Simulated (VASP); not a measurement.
# LaTe (Fm-3m) in VASP: relaxation of cell and atoms with r2SCAN

Aim: the relaxation of cell and atoms of LaTe with r2SCAN.

Program: VASP 6.6.1. These are calculated values, not measurements. Logs are shortened: lines on timing, memory, paths and dates and some standing lists are left out, and cuts for length are marked.

### Step 1. The cell of the first run

Symmetry: Fm-3m, No. 225, cubic system. Conventional cell: a = 6.436 Å, b = 6.436 Å, c = 6.436 Å, α = 90.00°, β = 90.00°, γ = 90.00°. Within 4.2 Å of La (site symmetry m-3m) lie 6 Te at 3.22 Å. Te (site symmetry m-3m) has 6 La at 3.22 Å within 4.2 Å.

### Step 2. Relaxation of cell and atoms, r2SCAN, target pressure 30 GPa, at which the enthalpy is minimised

POSCAR

```
LaTe
1.0
    0.0000000000      3.2180000000      3.2180000000
    3.2180000000      0.0000000000      3.2180000000
    3.2180000000      3.2180000000      0.0000000000
La Te
1 1
Direct
    0.0000000000      0.0000000000      0.0000000000
    0.5000000000      0.5000000000      0.5000000000
```

INCAR.step1

```
SYSTEM = LaTe
  PREC = Accurate
  ENCUT = 550
  ISMEAR = -1
  SIGMA = 0.1
  LREAL = .FALSE.
  LASPH = .TRUE.
  NELM = 200
  GGA = PE
  ALGO = Normal
  EDIFF = 1E-5
  LWAVE = .TRUE.
  LCHARG = .FALSE.
  GGA_COMPAT = .FALSE.
  IBRION = 2
  ISIF = 3
  EDIFFG = -0.005
  NELMIN = 4
  NSW = 100
  LMAXMIX = 6
```

INCAR.step2

```
SYSTEM = LaTe
  PREC = Accurate
  ENCUT = 550
  EDIFF = 1E-7
  ISMEAR = -1
  SIGMA = 0.1
  LREAL = .FALSE.
  LASPH = .TRUE.
  NELM = 200
  ALGO = Normal
  ISIF = 3
  LWAVE = .FALSE.
  LCHARG = .FALSE.
  METAGGA = R2SCAN
  LMIXTAU = .TRUE.
  IBRION = 2
  NSW = 80
  EDIFFG = -0.01
  PSTRESS = 300.0
  ISTART = 1
  GGA_COMPAT = .FALSE.
  NELMIN = 4
  LMAXMIX = 6
```

KPOINTS

```
regular mesh
0
G
  5 5 5
  0 0 0
```

Potentials or basis: VASP PAW PBE potentials, release 64 (La, Te).

Command:

```sh
cat potpaw_PBE.64/La/POTCAR potpaw_PBE.64/Te/POTCAR > POTCAR
cp INCAR.step1 INCAR
mpirun -np 1 vasp_std > vasp.out
cp INCAR.step2 INCAR
mpirun -np 1 vasp_std > vasp.out
```

OUTCAR:

```text
SYSTEM = LaTe
   PREC = Accurate
   ENCUT = 550
   EDIFF = 1E-7
   ISMEAR = -1
   LREAL = .FALSE.
   LASPH = .TRUE.
   NELM = 200
   ISIF = 3
   METAGGA = R2SCAN
   IBRION = 2
   NSW = 80
   EDIFFG = -0.01
   PSTRESS = 300.0
   ISTART = 1
   NELMIN = 4

 ion  position               nearest neighbor table
   1  0.000  0.000  0.000-   2 3.22   2 3.22   2 3.22   2 3.22   2 3.22   2 3.22
   2  0.500  0.500  0.500-   1 3.22   1 3.22   1 3.22   1 3.22   1 3.22   1 3.22

  LATTYP: Found a face centered cubic cell.
 ALAT       =     6.4360000000

  Lattice vectors:

 A1 = (   0.0000000000,   3.2180000000,   3.2180000000)
 A2 = (   3.2180000000,   0.0000000000,   3.2180000000)
 A3 = (   3.2180000000,   3.2180000000,   0.0000000000)

Analysis of symmetry for initial positions (statically):
=====================================================================
 Subroutine PRICEL returns:
 Original cell was already a primitive cell.

 Routine SETGRP: Setting up the symmetry group for a
 face centered cubic supercell.

 Subroutine GETGRP returns: Found 48 space group operations
 (whereof 48 operations were pure point group operations)
 out of a pool of 48 trial point group operations.

The static configuration has the point symmetry O_h .

Analysis of symmetry for dynamics (positions and initial velocities):
=====================================================================
 Subroutine PRICEL returns:
 Original cell was already a primitive cell.

 Routine SETGRP: Setting up the symmetry group for a
 face centered cubic supercell.

 Subroutine GETGRP returns: Found 48 space group operations
 (whereof 48 operations were pure point group operations)
 out of a pool of 48 trial point group operations.

The dynamic configuration has the point symmetry O_h .

 Subroutine INISYM returns: Found 48 space group operations
 (whereof 48 operations are pure point group operations),
 and found     1 'primitive' translations

----------------------------------------------------------------------------------------

                                     Primitive cell

  volume of cell :      66.6482

  direct lattice vectors                    reciprocal lattice vectors
     0.000000000  3.218000000  3.218000000    -0.155376010  0.155376010  0.155376010
     3.218000000  0.000000000  3.218000000     0.155376010 -0.155376010  0.155376010
     3.218000000  3.218000000  0.000000000     0.155376010  0.155376010 -0.155376010

  length of vectors
     4.550939244  4.550939244  4.550939244     0.269119144  0.269119144  0.269119144

  position of ions in fractional coordinates (direct lattice)
     0.000000000  0.000000000  0.000000000
     0.500000000  0.500000000  0.500000000

  ion indices of the primitive-cell ions
   primitive index   ion index
                 1           1
                 2           2

----------------------------------------------------------------------------------------

 KPOINTS: regular mesh

Automatic generation of k-mesh.
 Grid dimensions read from file:
 generate k-points for:    5    5    5

 Generating k-lattice:

  Cartesian coordinates                     Fractional coordinates (reciprocal lattice)
    -0.031075202  0.031075202  0.031075202     0.200000000  0.000000000  0.000000000
     0.031075202 -0.031075202  0.031075202     0.000000000  0.200000000  0.000000000
     0.031075202  0.031075202 -0.031075202     0.000000000  0.000000000  0.200000000

  Length of vectors
     0.053823829  0.053823829  0.053823829

  Shift w.r.t. Gamma in fractional coordinates (k-lattice)
     0.000000000  0.000000000  0.000000000

 Subroutine IBZKPT returns following result:
 ===========================================

 Found     10 irreducible k-points:

 Following reciprocal coordinates:
            Coordinates               Weight
  0.000000  0.000000  0.000000      1.000000
  0.200000  0.000000  0.000000      8.000000
  0.400000  0.000000  0.000000      8.000000
  0.200000  0.200000  0.000000      6.000000
  0.400000  0.200000  0.000000     24.000000
 -0.400000  0.200000  0.000000     24.000000
 -0.200000  0.200000  0.000000     12.000000
  0.400000  0.400000  0.000000      6.000000
 -0.400000  0.400000  0.000000     12.000000
 -0.400000  0.400000  0.200000     24.000000
   k-points           NKPTS =     10   k-points in BZ     NKDIM =     10   number of bands    NBANDS=     12
   number of dos      NEDOS =    301   number of ions     NIONS =      2
   total plane-waves  NPLWV =  46656
   dimension x,y,z NGX =    36 NGY =   36 NGZ =   36
   dimension x,y,z NGXF=    72 NGYF=   72 NGZF=   72
   ions per type =               1   1
   NGX,Y,Z   is equivalent  to a cutoff of  13.15, 13.15, 13.15 a.u.
   NGXF,Y,Z  is equivalent  to a cutoff of  26.30, 26.30, 26.30 a.u.
 SYSTEM =  LaTe
   PREC   = accura    normal or accurate (medium, high low for compatibility)
   ISTART =      1    job   : 0-new  1-cont  2-samecut
   ICHARG =      0    charge: 1-file 2-atom 10-const
   ISPIN  =      1    spin polarized calculation?
   LNONCOLLINEAR =      F non collinear calculations
   LSORBIT =      F    spin-orbit coupling
   LASPH  =      T    aspherical Exc in radial PAW
   ENCUT  =  550.0 eV  40.42 Ry    6.36 a.u.   8.70  8.70  8.70*2*pi/ulx,y,z
   NELM   =    200;   NELMIN=  4; NELMDL=  0     # of ELM steps
   EDIFF  = 0.1E-06   stopping-criterion for ELM
   LREAL  =      F    real-space projection
   EDIFFG = -.1E-01   stopping-criterion for IOM
   NSW    =     80    number of steps for IOM
   IBRION =      2    ionic relax: 0-MD 1-quasi-New 2-CG
   NFREE  =      1    steps in history (QN), initial steepest desc. (CG)
   ISIF   =      3    stress and relaxation
   ISYM   =      2    0-nonsym 1-usesym 2-fastsym
   POTIM  = 0.5000    time-step for ionic-motion
   TEBEG  =    0.0;   TEEND  =   0.0 temperature during run
   PSTRESS=  300.0 pullay stress
   NELECT =      17.0000    total number of electrons
   NUPDOWN=      -1.0000    fix difference up-down
   EMIN   =  10.00;   EMAX   =-10.00  energy-range for DOS
   EFERMI =   0.00;   METHOD = LEGACY
   ISMEAR =    -1;   SIGMA  =   0.10  broadening in eV -4-tet -1-fermi 0-gaus
   EFERMI_NEDOS =   21; number of points for ismear=-14 and -15
   IALGO  =     38    algorithm
   IMIX   =      4    mixing-type and parameters
     AMIX     =   0.40;   BMIX     =  1.00
     AMIX_MAG =   1.60;   BMIX_MAG =  1.00
  volume/ion in A,a.u.               =      33.32       224.88
  Fermi-wavevector in a.u.,A,eV,Ry     =   1.038234  1.961977 14.666116  1.077929
  Thomas-Fermi vector in A             =   2.172708
   LORBIT       =      0    0 simple, 1 ext, 2 COOP (PROOUT), +10 PAW based schemes
   METAGGA = R2SCAN    functional components
   LHFCALC =     F    Hartree Fock is set to
   AEXX    =    0.0000 exact exchange contribution
   IVDW    =     0    specifies the selected vdW correction
   LEPSILON=     F    determine dielectric tensor
   LRPA    =     F    only Hartree local field effects (RPA)
 conjugate gradient relaxation of ions
 non-spin polarized calculation
  energy-cutoff  :      550.00
  volume of cell :       66.65
 maximum number of plane-waves:      1980
   NGX = 17   NGY = 17   NGZ = 17

--------------------------------------- Ionic step        1  -------------------------------------------

 number of electron      16.9999999 magnetization

 Free energy of the ion-electron system (eV)
  ---------------------------------------------------
  ext. energy  EPLUGINS =         0.00000000
  ---------------------------------------------------
  free energy    TOTEN  =       -58.86406319 eV

  energy without entropy =      -58.82118029  energy(sigma->0) =      -58.84262174

 E-fermi :   8.5807     XC(G=0): -10.0076

 val. band max:        8.5411541222   @ k =   0.0000   0.0000   0.0000
 cond. band min:       8.6077664487   @ k =  -0.4000   0.4000   0.2000
 fundamental gap:      0.0666123265
 Fermi energy:         8.5807141262

 k-point     1 :       0.0000    0.0000    0.0000
  band No.  band energies     occupation
      1     -26.2619      2.00000
      2      -9.5001      2.00000
      3      -9.5001      2.00000
      4      -9.5001      2.00000
      5      -4.4258      2.00000
      6       5.8860      2.00000
      7       5.8860      2.00000
      8       5.8860      2.00000
      9       8.5412      1.19526
     10       8.5412      1.19526
     11       8.5412      1.19526
     12       9.2021      0.00399

 k-point     2 :       0.2000    0.0000    0.0000
  band No.  band energies     occupation
      1     -26.2537      2.00000
      2      -9.6835      2.00000
      3      -9.5042      2.00000
      4      -9.5042      2.00000
      5      -4.0415      2.00000
      6       4.5936      2.00000
      7       5.1365      2.00000
      8       5.1365      2.00000
      9       8.6836      0.52674
     10       9.0118      0.02648
     11       9.0118      0.02648
     12       9.9048      0.00000
[... 216 lines left out ...]
 POSITION                                       TOTAL-FORCE (eV/Angst)
 -----------------------------------------------------------------------------------
      0.00000      3.03709      3.03709         0.000000      0.000000     -0.000000
      3.03709      3.03709      3.03709         0.000000      0.000000      0.000000
 -----------------------------------------------------------------------------------
    total drift:                                0.000000     -0.000000     -0.000000

  FREE ENERGIE OF THE ION-ELECTRON SYSTEM (eV)
  ---------------------------------------------------
  free  energy   TOTEN  =       -58.2968005266 eV

  energy  without entropy=      -58.2579289656  energy(sigma->0) =      -58.27736475

  enthalpy is  TOTEN    =       -47.8058887954 eV   P V=       10.4909117312

[... ionic steps 4 to 10 ...]

--------------------------------------- Ionic step       11  -------------------------------------------

 number of electron      16.9999999 magnetization

------------------------ aborting loop because EDIFF is reached ----------------------------------------

  FORCE on cell =-STRESS in cart. coord.  units (eV):
  Direction    XX          YY          ZZ          XY          YZ          ZX
  --------------------------------------------------------------------------------------
  -------------------------------------------------------------------------------------
  Total        9.7219208      9.7219208      9.7219208      0.0000000      0.0000000      0.0000000
  in kB      300.7881880    300.7881880    300.7881880      0.0000000      0.0000000      0.0000000
  external PRESSURE =       0.7881880 kB  Pullay stress =     300.0000000 kB

 VOLUME and BASIS-vectors are now :
 -----------------------------------------------------------------------------
  energy-cutoff  :      550.00
  volume of cell :       51.78
      direct lattice vectors                 reciprocal lattice vectors
    -0.000000000  2.958402736  2.958402736    -0.169010119  0.169010119  0.169010119
     2.958402736  0.000000000  2.958402736     0.169010119 -0.169010119  0.169010119
     2.958402736  2.958402736 -0.000000000     0.169010119  0.169010119 -0.169010119
[... 46 lines left out ...]
  FREE ENERGIE OF THE ION-ELECTRON SYSTEM (eV)
  ---------------------------------------------------
  free  energy   TOTEN  =       -57.6792757827 eV

  energy  without entropy=      -57.6415064987  energy(sigma->0) =      -57.66039114

  enthalpy is  TOTEN    =       -47.9827799724 eV   P V=        9.6964958103

--------------------------------------- Ionic step       13  -------------------------------------------

 number of electron      16.9999999 magnetization

 Free energy of the ion-electron system (eV)
  ---------------------------------------------------
  ext. energy  EPLUGINS =         0.00000000
  ---------------------------------------------------
  free energy    TOTEN  =       -57.67924983 eV

  energy without entropy =      -57.64148057  energy(sigma->0) =      -57.66036520

 E-fermi :  11.3270     XC(G=0): -11.2460

 val. band max:       11.1478395840   @ k =   0.0000   0.0000   0.0000
 cond. band min:      11.3760116728   @ k =  -0.4000   0.4000   0.2000
 fundamental gap:      0.2281720889
 Fermi energy:        11.3269668186

 k-point     1 :       0.0000    0.0000    0.0000
  band No.  band energies     occupation
      1     -22.7090      2.00000
      2      -5.9998      2.00000
      3      -5.9998      2.00000
      4      -5.9998      2.00000
      5      -2.1569      2.00000
      6       8.8818      2.00000
      7       8.8818      2.00000
      8       8.8818      2.00000
      9      11.1478      1.71417
     10      11.1478      1.71417
     11      11.1478      1.71417
     12      12.1600      0.00048

 k-point     2 :       0.2000    0.0000    0.0000
  band No.  band energies     occupation
      1     -22.6772      2.00000
      2      -6.5721      2.00000
      3      -6.0030      2.00000
      4      -6.0030      2.00000
      5      -1.2973      2.00000
      6       7.2372      2.00000
      7       7.7158      2.00000
      8       7.7158      2.00000
      9      11.3978      0.65984
     10      11.7904      0.01924
     11      11.7904      0.01924
     12      13.3561      0.00000
[... 140 lines left out ...]
 POSITION                                       TOTAL-FORCE (eV/Angst)
 -----------------------------------------------------------------------------------
      0.00000      0.00000      0.00000        -0.000000      0.000000      0.000000
      2.95841      2.95841      2.95841         0.000000     -0.000000     -0.000000
 -----------------------------------------------------------------------------------
    total drift:                                0.000000     -0.000000      0.000000

  FREE ENERGIE OF THE ION-ELECTRON SYSTEM (eV)
  ---------------------------------------------------
  free  energy   TOTEN  =       -57.6792498300 eV

  energy  without entropy=      -57.6414805736  energy(sigma->0) =      -57.66036520

  enthalpy is  TOTEN    =       -47.9827804254 eV   P V=        9.6964694046

 reached required accuracy - stopping structural energy minimisation
```

Wall time 9 min (1 thread of Intel Xeon (Emerald Rapids), shared host); peak memory 0.27 GiB.

What came out:

| Property | Result |
| --- | --- |
| Free energy | -57.6792 eV |
| Relaxed volume | 25.89 Å³/atom |
| Relaxed cell | a = 4.184 Å, b = 4.184 Å, c = 4.184 Å, α = 60.00°, β = 60.00°, γ = 60.00° |
| Space group after relaxing (to 0.1 Å) | Fm-3m (No. 225) |
| Energy change on relaxing (the run minimises the enthalpy) | +592.4 meV/atom |
| Ionic steps | 13 |
| Pressure after relaxing | 30.0 GPa |
| Band gap on the k mesh | zero (an odd number of electrons rules out a gap without spin polarisation) |

The path:
```tsv
step	energy change (eV)	largest force (eV/Å)	pressure (GPa)	volume (Å³)
1	0.0000	0.0000	1.58	66.65
2	27.7038	0.0000	458.50	24.34
3	0.5673	0.0000	17.85	56.03
4	0.8878	0.0000	24.10	53.57
5	1.2279	0.0000	30.26	51.55
6	1.1765	0.0000	29.37	51.83
7	1.1785	0.0000	29.38	51.82
8	1.1847	0.0000	29.72	51.79
9	1.1849	0.0000	30.08	51.78
10	1.1849	0.0000	30.08	51.78
11	1.1848	0.0000	30.08	51.78
12	1.1848	0.0000	29.91	51.79
13	1.1848	0.0000	30.04	51.78
```

Final structure:
```yaml
crystal:
  lattice:
    - [0.00000, 2.95841, 2.95841]
    - [2.95841, 0.00000, 2.95841]
    - [2.95841, 2.95841, 0.00000]
  atoms:
    - { symbol: La, position: [0.00000, 0.00000, 0.00000] }
    - { symbol: Te, position: [0.50000, 0.50000, 0.50000] }
```

Caveat: the cell is relaxed towards a set pressure, so the run minimises the enthalpy, not the energy; the volume moved by over 15 % at a fixed basis, so the end points are rough; the PAW data sets were made with another functional, which shifts forces and pressure a little; spin-orbit coupling is left out, which moves the levels of the heavy elements; an odd number of electrons without spin polarisation forces a metal; a magnetic or distorted state may lie lower.

The gap in the log of VASP goes by the Fermi energy; the results here count the filled bands.